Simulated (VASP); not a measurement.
## BaAlGeH: single point with LDA

BaAlGeH:

```
CELL_PARAMETERS angstrom
4.34484 0.00000 0.00000
-2.17242 3.76274 0.00000
0.00000 0.00000 5.21606
ATOMIC_POSITIONS crystal
Ba 0.00000 0.00000 0.00000
Al 0.66667 0.33333 0.53950
Ge 0.33333 0.66667 0.45510
H 0.66667 0.33333 0.87030
```

```
Program                : VASP 6.6.1
Task                   : single point
Functional             : LDA
Potentials or basis    : VASP PAW LDA potentials, release 64 (Ba_sv, Al, Ge_d, H)
Cutoff                 : 520 eV
k mesh                 : 9 × 9 × 6
Occupations            : gaussian, width 0.05 eV
Spin                   : no spin polarisation
Dipole correction      : no
Further INCAR settings : ALGO = Fast; EDIFF = 1e-06; NBANDS = 22
```

```yaml
Pressure: -2.3 GPa
Largest_force: 0.109 eV/Å
Band_gap_on_the_k_mesh: 0.70 eV, indirect (least direct gap 1.20 eV)
```

Forces on the atoms (eV/Å):
```
Ba   0.000  0.000  0.014
Al   0.000  0.000 -0.094
Ge   0.000  0.000 -0.029
H    0.000  0.000  0.109
```

Stress tensor (GPa, compression positive):
```
-2.35  0.00  0.00
 0.00 -2.35  0.00
 0.00  0.00 -2.13
```

Levels at points of the mesh, in eV from the valence-band top:
```
           k point  band 10  band 11  band 12  band 13  band 14  band 15  band 16  band 17  band 18  band 19
(0.00, 0.00, 0.00)    -9.30    -4.27    -0.79    -0.46    -0.46     1.06     3.28     3.28     4.29     4.30
(0.00, 0.00, 0.50)    -8.47    -5.26    -0.07    -0.07     0.00     1.25     1.89     1.89     2.59     2.59
```

Wall time 2.9 min on 1 thread of Intel(R) Xeon(R) Platinum 8259CL CPU @ 2.50GHz (Skylake/Cascade Lake), with other jobs on the host, peak memory 0.27 GiB.

Caveat: spin-orbit coupling is left out, which moves the levels of the heavy elements; an odd mesh through Γ misses points on the zone boundary, where band edges often lie.
